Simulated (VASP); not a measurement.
Here is a VASP 6.6.1 calculation.

File INCAR:

```
ALGO = Normal ; DIPOL = 0.5 0.5 0.500
EDIFF = 1E-7 ; ENCUT = 520
GGA = CA ; IDIPOL = 3
ISIF = 2 ; ISMEAR = -1
LASPH = True ; LCHARG = True
LDIPOL = True ; LELF = True
LREAL = False ; LVACPOTAV = True
LVHAR = True ; LWAVE = False
NELM = 80 ; PREC = Accurate
SIGMA = 0.05
```

KPOINTS

```
k-points
0
Gamma
  6 6 1
```

Contents of POSCAR:

```
ScIn
1.0
    3.1949435800      0.0000000000      0.0000000000
    0.0000000000      3.1949435800      0.0000000000
    0.0000000000      0.0000000000     25.9493383500
In Sc
3 3
Direct
    0.5000000000      0.5000000000      0.2890247103
    0.5000000000      0.5000000000      0.4578049421
    0.5000000000      0.5000000000      0.6265851738
    0.0000000000      0.0000000000      0.3734148262
    0.0000000000      0.0000000000      0.5421950579
    0.0000000000      0.0000000000      0.7109752897
```

Potentials or basis: VASP PAW LDA potentials, release 64 (In_d, Sc_sv).

Run with:

```console
$ cat potpaw_LDA.64/In_d/POTCAR potpaw_LDA.64/Sc_sv/POTCAR > POTCAR
$ mpirun -np 1 vasp_std > vasp.out
```

Q: What does it give for the work function of the upper face?

A: 3.91 eV.

Q: What does it give for the work function of the lower face?

A: 4.40 eV.

Q: Estimate the largest force.

A: 0.601 eV/Å.

Q: Predict the band gap on the k mesh.

A: None (metal or under the smearing width).

Forces in eV/Å, atoms in the order of the input:
```
In   0.000  0.000  0.601
In   0.000  0.000  0.052
In   0.000  0.000  0.093
Sc   0.000  0.000 -0.281
Sc   0.000  0.000  0.027
Sc   0.000  0.000 -0.491
```

Cost: the VASP run behind this took 4.9 min of wall time on one MPI rank of Intel Xeon Platinum 8175M (Skylake/Cascade Lake). The host was shared with other jobs, which can slow a run.
